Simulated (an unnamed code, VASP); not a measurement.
**Si2Ni: VASP beside the unnamed code**

One calculation is typed for both programs; each brings its own data sets. How far apart do they land? The cell is taken from a series of runs on this material, whose earlier steps may have relaxed, scaled, displaced or heated it; both programs get it as it stands.

Method: plane waves, with VASP 6.6.1 beside it; PBEsol, in the unnamed code.

### Step 1. The starting structure

Symmetry: I4/mmm, No. 139, tetragonal system. Conventional cell: a = 3.876 Å, b = 3.876 Å, c = 5.174 Å, α = 90.00°, β = 90.00°, γ = 90.00°. Si has 4 Ni at 2.33 Å and 2 Si at 2.59 Å nearest. Nearest to Ni lie 8 Si at 2.33 Å. Farther neighbours are not listed.

Structure file:

```cif
data_structure
_symmetry_space_group_name_H-M 'P 1'
_symmetry_Int_Tables_number 1
_cell_length_a 3.7687
_cell_length_b 3.7687
_cell_length_c 3.8757
_cell_angle_alpha 59.056
_cell_angle_beta 59.056
_cell_angle_gamma 61.887
_cell_volume 38.86
loop_
_atom_site_label
_atom_site_type_symbol
_atom_site_fract_x
_atom_site_fract_y
_atom_site_fract_z
_atom_site_occupancy
Si1 Si 0.25000 0.25000 0.25000 1
Si2 Si 0.75000 0.75000 0.75000 1
Ni3 Ni 0.00000 0.00000 0.00000 1
```

### Step 2. VASP: zone-centre phonons, PBEsol

Second derivatives magnify differences that forces hide, and they need a tight electronic threshold.

Lines of VASP's logs that name or quote its potential files are left out.

File INCAR:

```
SYSTEM = Si2Ni
PREC = Accurate
ENCUT = 600
EDIFF = 1E-08
NELM = 120
ISMEAR = 1
SIGMA = 0.2
LREAL = .FALSE.
ALGO = Normal
GGA = PS
NBANDS = 15
LASPH = .TRUE.
LORBIT = 11
LWAVE = .FALSE.
LCHARG = .FALSE.
ISIF = 2
IBRION = 8
GGA_COMPAT = .FALSE.
KPAR = 2
```

File POSCAR:

```
Si2Ni
1.0
    0.0000000000      2.7405356251      2.5870019542
    2.7405356251      0.0000000000      2.5870019542
    2.7405356251      2.7405356251      0.0000000000
Si Ni
2 1
Direct
    0.2500000000      0.2500000000      0.2500000000
    0.7500000000      0.7500000000      0.7500000000
    0.0000000000      0.0000000000      0.0000000000
```

File KPOINTS:

```
Automatic mesh
0
Gamma
16 16 16
0 0 0
```

PAW data sets: Si and Ni (PBE family, release 64).

The run is started by

```console
$ mpirun -np 2 vasp_std
```

Numbers of over 12 decimals in the logs are rounded to 6 here.

The log of the run:

```text
[banner, memory and clock lines left out]
running    2 mpi-ranks, on    1 nodes
 distrk:  each k-point on    1 cores,    2 groups
 distr:  one band on    1 cores,    1 groups

 POSCAR found type information on POSCAR SiNi
 POSCAR found :  2 types and       3 ions
|                                                                             |
|               ----> ADVICE to this user running VASP <----                  |
|                                                                             |
|     You enforced a specific xc type in the INCAR file but a different       |
|     [... a line on the potential file left out ...]
|     I HOPE YOU KNOW WHAT YOU ARE DOING!                                     |
|                                                                             |

 LDA part: xc-table for (Slater+PW92), standard interpolation
 POSCAR, INCAR and KPOINTS ok, starting setup
 FFT: planning ... GRIDC
 FFT: planning ... GRID_SOFT
 FFT: planning ... GRID
 WAVECAR not read
 entering main loop
       N       E                     dE             d eps       ncg     rms          rms(c)
DAV:   1     0.707933510969E+02    0.70793E+02   -0.86540E+03 10526   0.138E+03
DAV:   2    -0.171316935347E+02   -0.87925E+02   -0.81126E+02 11114   0.241E+02
DAV:   3    -0.211868859742E+02   -0.40552E+01   -0.39599E+01 13784   0.558E+01
DAV:   4    -0.212567244579E+02   -0.69838E-01   -0.69770E-01 12382   0.681E+00
DAV:   5    -0.212585398425E+02   -0.18154E-02   -0.18152E-02 14147   0.118E+00    0.174E+01
DAV:   6    -0.262062529202E+02   -0.49477E+01   -0.48060E+01 11287   0.168E+02    0.257E+01
DAV:   7    -0.191147714933E+02    0.70915E+01   -0.14403E+01 13103   0.104E+02    0.406E+00
DAV:   8    -0.190169657672E+02    0.97806E-01   -0.20044E+00 15243   0.227E+01    0.271E+00
DAV:   9    -0.189675665709E+02    0.49399E-01   -0.27761E-01 13066   0.986E+00    0.677E-01
DAV:  10    -0.189650309905E+02    0.25356E-02   -0.10145E-02 14911   0.204E+00    0.307E-01
DAV:  11    -0.189648344918E+02    0.19650E-03   -0.10538E-03 16456   0.366E-01    0.567E-02
DAV:  12    -0.189648524257E+02   -0.17934E-04   -0.45043E-05 12997   0.848E-02    0.248E-02
DAV:  13    -0.189648472307E+02    0.51951E-05   -0.14782E-05 13996   0.983E-02    0.552E-03
DAV:  14    -0.189648472097E+02    0.21007E-07   -0.13655E-06 12031   0.861E-03    0.296E-03
DAV:  15    -0.189648472071E+02    0.25645E-08   -0.22779E-07 14291   0.114E-02    0.423E-04
DAV:  16    -0.189648472500E+02   -0.42879E-07   -0.27453E-08 10632   0.113E-03    0.239E-04
DAV:  17    -0.189648472558E+02   -0.58196E-08   -0.23903E-10  7055   0.287E-04
   1 F= -.18964847E+02 E0= -.18964771E+02  d E =-.228002E-03
 Linear response reoptimize wavefunctions to high precision
DAV:   1    -0.189648472611E+02   -0.53417E-08   -0.22113E-10  7489   0.319E-04
DAV:   2    -0.189648472612E+02   -0.25011E-10   -0.13208E-10  6096   0.116E-04
 Linear response DOF=           4
 Linear response progress:
  Degree of freedom:   1/  4
       N       E                     dE             d eps       ncg     rms          rms(c)
RMM:   1    -0.202125190731E-01   -0.20213E-01    0.26678E-02 82542   0.122E+00
RMM:   2    -0.175531577878E-01    0.26594E-02   -0.11701E-03 49132   0.537E-01    0.899E-02
RMM:   3    -0.177184747506E-01   -0.16532E-03   -0.44097E-04 55644   0.151E-01    0.497E-02
RMM:   4    -0.178656577774E-01   -0.14718E-03   -0.57767E-05 52081   0.576E-02    0.779E-03
RMM:   5    -0.178548370797E-01    0.10821E-04   -0.39562E-06 57492   0.153E-02    0.479E-03
RMM:   6    -0.178394579497E-01    0.15379E-04   -0.74556E-07 58258   0.581E-03    0.754E-04
RMM:   7    -0.178432671385E-01   -0.38092E-05   -0.89587E-09 53714   0.242E-03    0.700E-04
RMM:   8    -0.178444884586E-01   -0.12213E-05   -0.76762E-09 54075   0.125E-03    0.370E-04
RMM:   9    -0.178430863480E-01    0.14021E-05   -0.21559E-09 57032   0.446E-04    0.423E-05
RMM:  10    -0.178431124819E-01   -0.26134E-07    0.36236E-10 59829   0.119E-04    0.151E-05
RMM:  11    -0.178430959928E-01    0.16489E-07   -0.35108E-10 60174   0.353E-05    0.644E-06
RMM:  12    -0.178430916145E-01    0.43783E-08   -0.58348E-10 60630   0.123E-05    0.205E-06
 first order change of Fermi-energy  -0.27321E-04
 force on displaced ion       1 direction 1 :  -7.713   0.000  -0.000
 Linear response progress:
  Degree of freedom:   2/  4
       N       E                     dE             d eps       ncg     rms          rms(c)
RMM:   1    -0.199895883527E-01   -0.19990E-01    0.39699E-02 46802   0.121E+00
RMM:   2    -0.178434915844E-01    0.21461E-02   -0.10959E-03 27653   0.520E-01    0.101E-01
RMM:   3    -0.180063741910E-01   -0.16288E-03   -0.42417E-04 31144   0.146E-01    0.537E-02
RMM:   4    -0.181640540962E-01   -0.15768E-03   -0.66627E-05 30006   0.570E-02    0.882E-03
RMM:   5    -0.181535072241E-01    0.10547E-04   -0.40877E-06 32346   0.151E-02    0.475E-03
RMM:   6    -0.181453527800E-01    0.81544E-05   -0.59010E-07 30383   0.665E-03    0.212E-03
RMM:   7    -0.181460312759E-01   -0.67850E-06   -0.21947E-08 28168   0.418E-03    0.678E-04
RMM:   8    -0.181484533361E-01   -0.24221E-05   -0.30001E-08 32760   0.111E-03    0.367E-04
RMM:   9    -0.181478430821E-01    0.61025E-06   -0.62901E-09 32929   0.375E-04    0.841E-05
RMM:  10    -0.181477406608E-01    0.10242E-06   -0.12676E-10 33723   0.131E-04    0.283E-05
RMM:  11    -0.181476340823E-01    0.10658E-06    0.25359E-10 31406   0.638E-05    0.623E-06
RMM:  12    -0.181476444888E-01   -0.10406E-07    0.71516E-10 34024   0.217E-05    0.234E-06
RMM:  13    -0.181476385537E-01    0.59351E-08    0.10073E-09 33503   0.888E-06    0.751E-07
 first order change of Fermi-energy  -0.33310E-04
 force on displaced ion       1 direction 3 :  -0.000  -0.000 -10.231
 Linear response progress:
  Degree of freedom:   3/  4
       N       E                     dE             d eps       ncg     rms          rms(c)
RMM:   1    -0.192466729356E+00   -0.19247E+00   -0.11213E-01 29192   0.256E+00
RMM:   2    -0.188164919158E+00    0.43018E-02   -0.24855E-03 26519   0.626E-01    0.205E-01
RMM:   3    -0.187982116007E+00    0.18280E-03   -0.33729E-04 29524   0.139E-01    0.121E-01
RMM:   4    -0.188579526550E+00   -0.59741E-03   -0.38058E-04 31136   0.137E-01    0.779E-03
RMM:   5    -0.188538432920E+00    0.41094E-04   -0.65576E-06 31964   0.254E-02    0.440E-03
RMM:   6    -0.188527254206E+00    0.11179E-04   -0.60668E-07 32318   0.636E-03    0.167E-03
RMM:   7    -0.188522573668E+00    0.46805E-05   -0.63073E-08 28640   0.315E-03    0.739E-04
RMM:   8    -0.188515965852E+00    0.66078E-05   -0.15069E-08 33129   0.108E-03    0.234E-04
RMM:   9    -0.188514053572E+00    0.19123E-05   -0.18074E-09 30506   0.322E-04    0.592E-05
RMM:  10    -0.188513648451E+00    0.40512E-06   -0.11080E-11 31164   0.171E-04    0.274E-05
RMM:  11    -0.188513608008E+00    0.40443E-07   -0.16959E-10 33685   0.664E-05    0.534E-06
RMM:  12    -0.188513596966E+00    0.11042E-07   -0.66509E-11 34145   0.198E-05    0.349E-06
RMM:  13    -0.188513584801E+00    0.12166E-07   -0.55458E-10 31768   0.125E-05    0.534E-07
RMM:  14    -0.188513588475E+00   -0.36740E-08   -0.65512E-12 31594   0.725E-06    0.275E-07
 first order change of Fermi-energy  -0.29666E-04
 force on displaced ion       3 direction 1 : -10.657   0.000   0.000
 Linear response progress:
  Degree of freedom:   4/  4
       N       E                     dE             d eps       ncg     rms          rms(c)
RMM:   1    -0.191168327331E+00   -0.19117E+00   -0.10738E-01 16505   0.253E+00
RMM:   2    -0.187763864163E+00    0.34045E-02   -0.23152E-03 14856   0.607E-01    0.204E-01
RMM:   3    -0.187597969989E+00    0.16589E-03   -0.31863E-04 16479   0.137E-01    0.120E-01
RMM:   4    -0.188237691388E+00   -0.63972E-03   -0.37381E-04 17304   0.136E-01    0.759E-03
RMM:   5    -0.188194454754E+00    0.43237E-04   -0.65448E-06 17909   0.258E-02    0.568E-03
RMM:   6    -0.188186290025E+00    0.81647E-05   -0.67308E-07 15766   0.942E-03    0.368E-03
RMM:   7    -0.188165929491E+00    0.20361E-04   -0.28229E-07 18128   0.466E-03    0.516E-04
RMM:   8    -0.188162127583E+00    0.38019E-05   -0.10147E-08 18555   0.948E-04    0.245E-04
RMM:   9    -0.188159370154E+00    0.27574E-05   -0.89637E-10 17761   0.272E-04    0.362E-05
RMM:  10    -0.188159031767E+00    0.33839E-06   -0.48802E-10 19042   0.790E-05    0.117E-05
RMM:  11    -0.188159021289E+00    0.10478E-07   -0.65435E-10 18740   0.321E-05    0.409E-06
RMM:  12    -0.188158984112E+00    0.37177E-07   -0.16055E-10 19112   0.125E-05    0.121E-06
RMM:  13    -0.188158988870E+00   -0.47577E-08    0.67860E-11 18268   0.715E-06    0.260E-07
 first order change of Fermi-energy  -0.71987E-03
 force on displaced ion       3 direction 3 :   0.000   0.000 -10.110
 Linear response finished
```

Hardware: 2 MPI ranks of AMD EPYC 7R43 (Zen 3), shared host.

Parts of OUTCAR (step 2):

```text
ion  position               nearest neighbor table
   1  0.250  0.250  0.250-   3 2.33   3 2.33   3 2.33   3 2.33   2 2.59   2 2.59   2 2.74   2 2.74
                             2 2.74   2 2.74
   2  0.750  0.750  0.750-   3 2.33   3 2.33   3 2.33   3 2.33   1 2.59   1 2.59   1 2.74   1 2.74
                             1 2.74   1 2.74
   3  0.000  0.000  0.000-   2 2.33   2 2.33   2 2.33   1 2.33   2 2.33   1 2.33   1 2.33   1 2.33

  LATTYP: Found a body centered tetragonal cell.
 ALAT       =     3.8757026492
 C/A-ratio  =     1.3349847439

 Subroutine GETGRP returns: Found 16 space group operations
 (whereof 16 operations were pure point group operations)

The static configuration has the point symmetry D_4h.

 Found    349 irreducible k-points:

   k-points           NKPTS =    349   k-points in BZ     NKDIM =    349   number of bands    NBANDS=     15

   dimension x,y,z NGX =    30 NGY =   30 NGZ =   32
   dimension x,y,z NGXF=    60 NGYF=   60 NGZF=   64

   ENCUT  =  600.0 eV  44.10 Ry    6.64 a.u.   7.53  7.53  7.74*2*pi/ulx,y,z

   NELECT =      18.0000    total number of electrons

 k-points in reciprocal lattice and weights: Automatic mesh
   0.00000000  0.00000000  0.00000000       0.000
   0.06250000  0.00000000  0.00000000       0.002
   0.12500000  0.00000000  0.00000000       0.002
   0.18750000 -0.00000000  0.00000000       0.002
   0.25000000  0.00000000  0.00000000       0.002
   0.31250000  0.00000000  0.00000000       0.002
   0.37500000 -0.00000000  0.00000000       0.002
   0.43750000 -0.00000000  0.00000000       0.002
   0.50000000  0.00000000  0.00000000       0.001
[...]
-0.31250000  0.18750000  0.50000000       0.001
  -0.25000000  0.25000000  0.50000000       0.000

 average (electrostatic) potential at core
       1 -79.4160       2 -79.4160       3 -81.9611

  Total        0.0325924      0.0325924      0.8547002      0.0000000     -0.0000000      0.0000000
  in kB        1.3437843      1.3437843     35.2392571      0.0000000     -0.0000000      0.0000000
  external PRESSURE =      12.6422752 kB  Pullay stress =       0.0000000 kB

  energy-cutoff  :      600.00
  volume of cell :       38.86
      direct lattice vectors                 reciprocal lattice vectors
     0.000000000  2.740535625  2.587001954    -0.182446087  0.182446087  0.193273917
     2.740535625  0.000000000  2.587001954     0.182446087 -0.182446087  0.193273917
     2.740535625  2.740535625  0.000000000     0.182446087  0.182446087 -0.193273917

 POSITION                                       TOTAL-FORCE (eV/Angst)
 -----------------------------------------------------------------------------------
      1.37027      1.37027      1.29350         0.000000      0.000000      0.000000
      4.11080      4.11080      3.88050         0.000000     -0.000000      0.000000
      0.00000      0.00000      0.00000        -0.000000      0.000000     -0.000000
 -----------------------------------------------------------------------------------
    total drift:                                0.000000     -0.000000     -0.000000

 Eigenvectors and eigenvalues of the dynamical matrix
 ----------------------------------------------------

   1 f  =   11.578566 THz    72.750277 2PiTHz  386.219394 cm-1    47.885080 meV
             X         Y         Z           dx          dy          dz
      1.370268  1.370268  1.293501    -0.000000    0.000000   -0.707107
      4.110803  4.110803  3.880503    -0.000000   -0.000000    0.707107
      0.000000  0.000000  0.000000     0.000000    0.000000    0.000000

   2 f  =    9.524916 THz    59.846815 2PiTHz  317.717014 cm-1    39.391872 meV
             X         Y         Z           dx          dy          dz
      1.370268  1.370268  1.293501     0.000000   -0.505389   -0.000000
      4.110803  4.110803  3.880503     0.000000   -0.505389   -0.000000
      0.000000  0.000000  0.000000     0.000000    0.699403    0.000000

   3 f  =    9.524916 THz    59.846815 2PiTHz  317.717014 cm-1    39.391872 meV
             X         Y         Z           dx          dy          dz
      1.370268  1.370268  1.293501     0.505389   -0.000000   -0.000000
      4.110803  4.110803  3.880503     0.505389    0.000000    0.000000
      0.000000  0.000000  0.000000    -0.699403   -0.000000    0.000000

   4 f  =    9.375188 THz    58.906044 2PiTHz  312.722612 cm-1    38.772645 meV
             X         Y         Z           dx          dy          dz
      1.370268  1.370268  1.293501     0.707107    0.000000    0.000000
      4.110803  4.110803  3.880503    -0.707107   -0.000000   -0.000000
      0.000000  0.000000  0.000000     0.000000    0.000000    0.000000

   5 f  =    9.375188 THz    58.906044 2PiTHz  312.722612 cm-1    38.772645 meV
             X         Y         Z           dx          dy          dz
      1.370268  1.370268  1.293501    -0.000000    0.707107    0.000000
      4.110803  4.110803  3.880503     0.000000   -0.707107   -0.000000
      0.000000  0.000000  0.000000    -0.000000    0.000000    0.000000

   6 f  =    9.278741 THz    58.300052 2PiTHz  309.505499 cm-1    38.373774 meV
             X         Y         Z           dx          dy          dz
      1.370268  1.370268  1.293501     0.000000    0.000000    0.505479
      4.110803  4.110803  3.880503     0.000000    0.000000    0.505479
      0.000000  0.000000  0.000000     0.000000    0.000000   -0.699272

   7 f/i=    0.000450 THz     0.002825 2PiTHz    0.014999 cm-1     0.001860 meV
             X         Y         Z           dx          dy          dz
      1.370268  1.370268  1.293501     0.000000    0.000000   -0.494460
      4.110803  4.110803  3.880503     0.000000    0.000000   -0.494460
      0.000000  0.000000  0.000000     0.000000    0.000000   -0.714855

   8 f/i=    0.001281 THz     0.008049 2PiTHz    0.042732 cm-1     0.005298 meV
             X         Y         Z           dx          dy          dz
      1.370268  1.370268  1.293501     0.494503    0.006984   -0.000000
      4.110803  4.110803  3.880503     0.494503    0.006984    0.000000
      0.000000  0.000000  0.000000     0.714656    0.010093    0.000000

   9 f/i=    0.001281 THz     0.008049 2PiTHz    0.042732 cm-1     0.005298 meV
             X         Y         Z           dx          dy          dz
      1.370268  1.370268  1.293501    -0.006984    0.494503   -0.000000
      4.110803  4.110803  3.880503    -0.006984    0.494503   -0.000000
      0.000000  0.000000  0.000000    -0.010093    0.714656    0.000000

 ELASTIC MODULI CONTR FROM IONIC RELAXATION (kBar)
 Direction    XX          YY          ZZ          XY          YZ          ZX
 --------------------------------------------------------------------------------
 XX           0.0000      0.0000      0.0000      0.0000      0.0000      0.0000
 YY           0.0000      0.0000      0.0000      0.0000      0.0000      0.0000
 ZZ           0.0000      0.0000      0.0000      0.0000      0.0000      0.0000
 XY           0.0000      0.0000      0.0000   -381.7229      0.0000     -0.0000
 YZ           0.0000      0.0000      0.0000      0.0000   -391.1990     -0.0000
 ZX           0.0000      0.0000      0.0000     -0.0000     -0.0000   -389.9289
 --------------------------------------------------------------------------------
```

This run has no spin polarisation, so a moment on Ni, if there is one, isn't seen.

(Continued in part 2 of 2.)

[Lines on the potential files, build, host, timing and source positions are cut from VASP's logs without a mark.]

[Logs are printed without paths, hosts, clocks, repeated set-up lines and the standing remarks that a program may print on its own settings, such as how far it seeks lower states.]

[Hosts, paths, dates, database ids (printed as entryN), source tags and the programs' standing remarks are cut or masked in the printed files.]

[VASP runs that did not converge can be left out without a line of their own.]
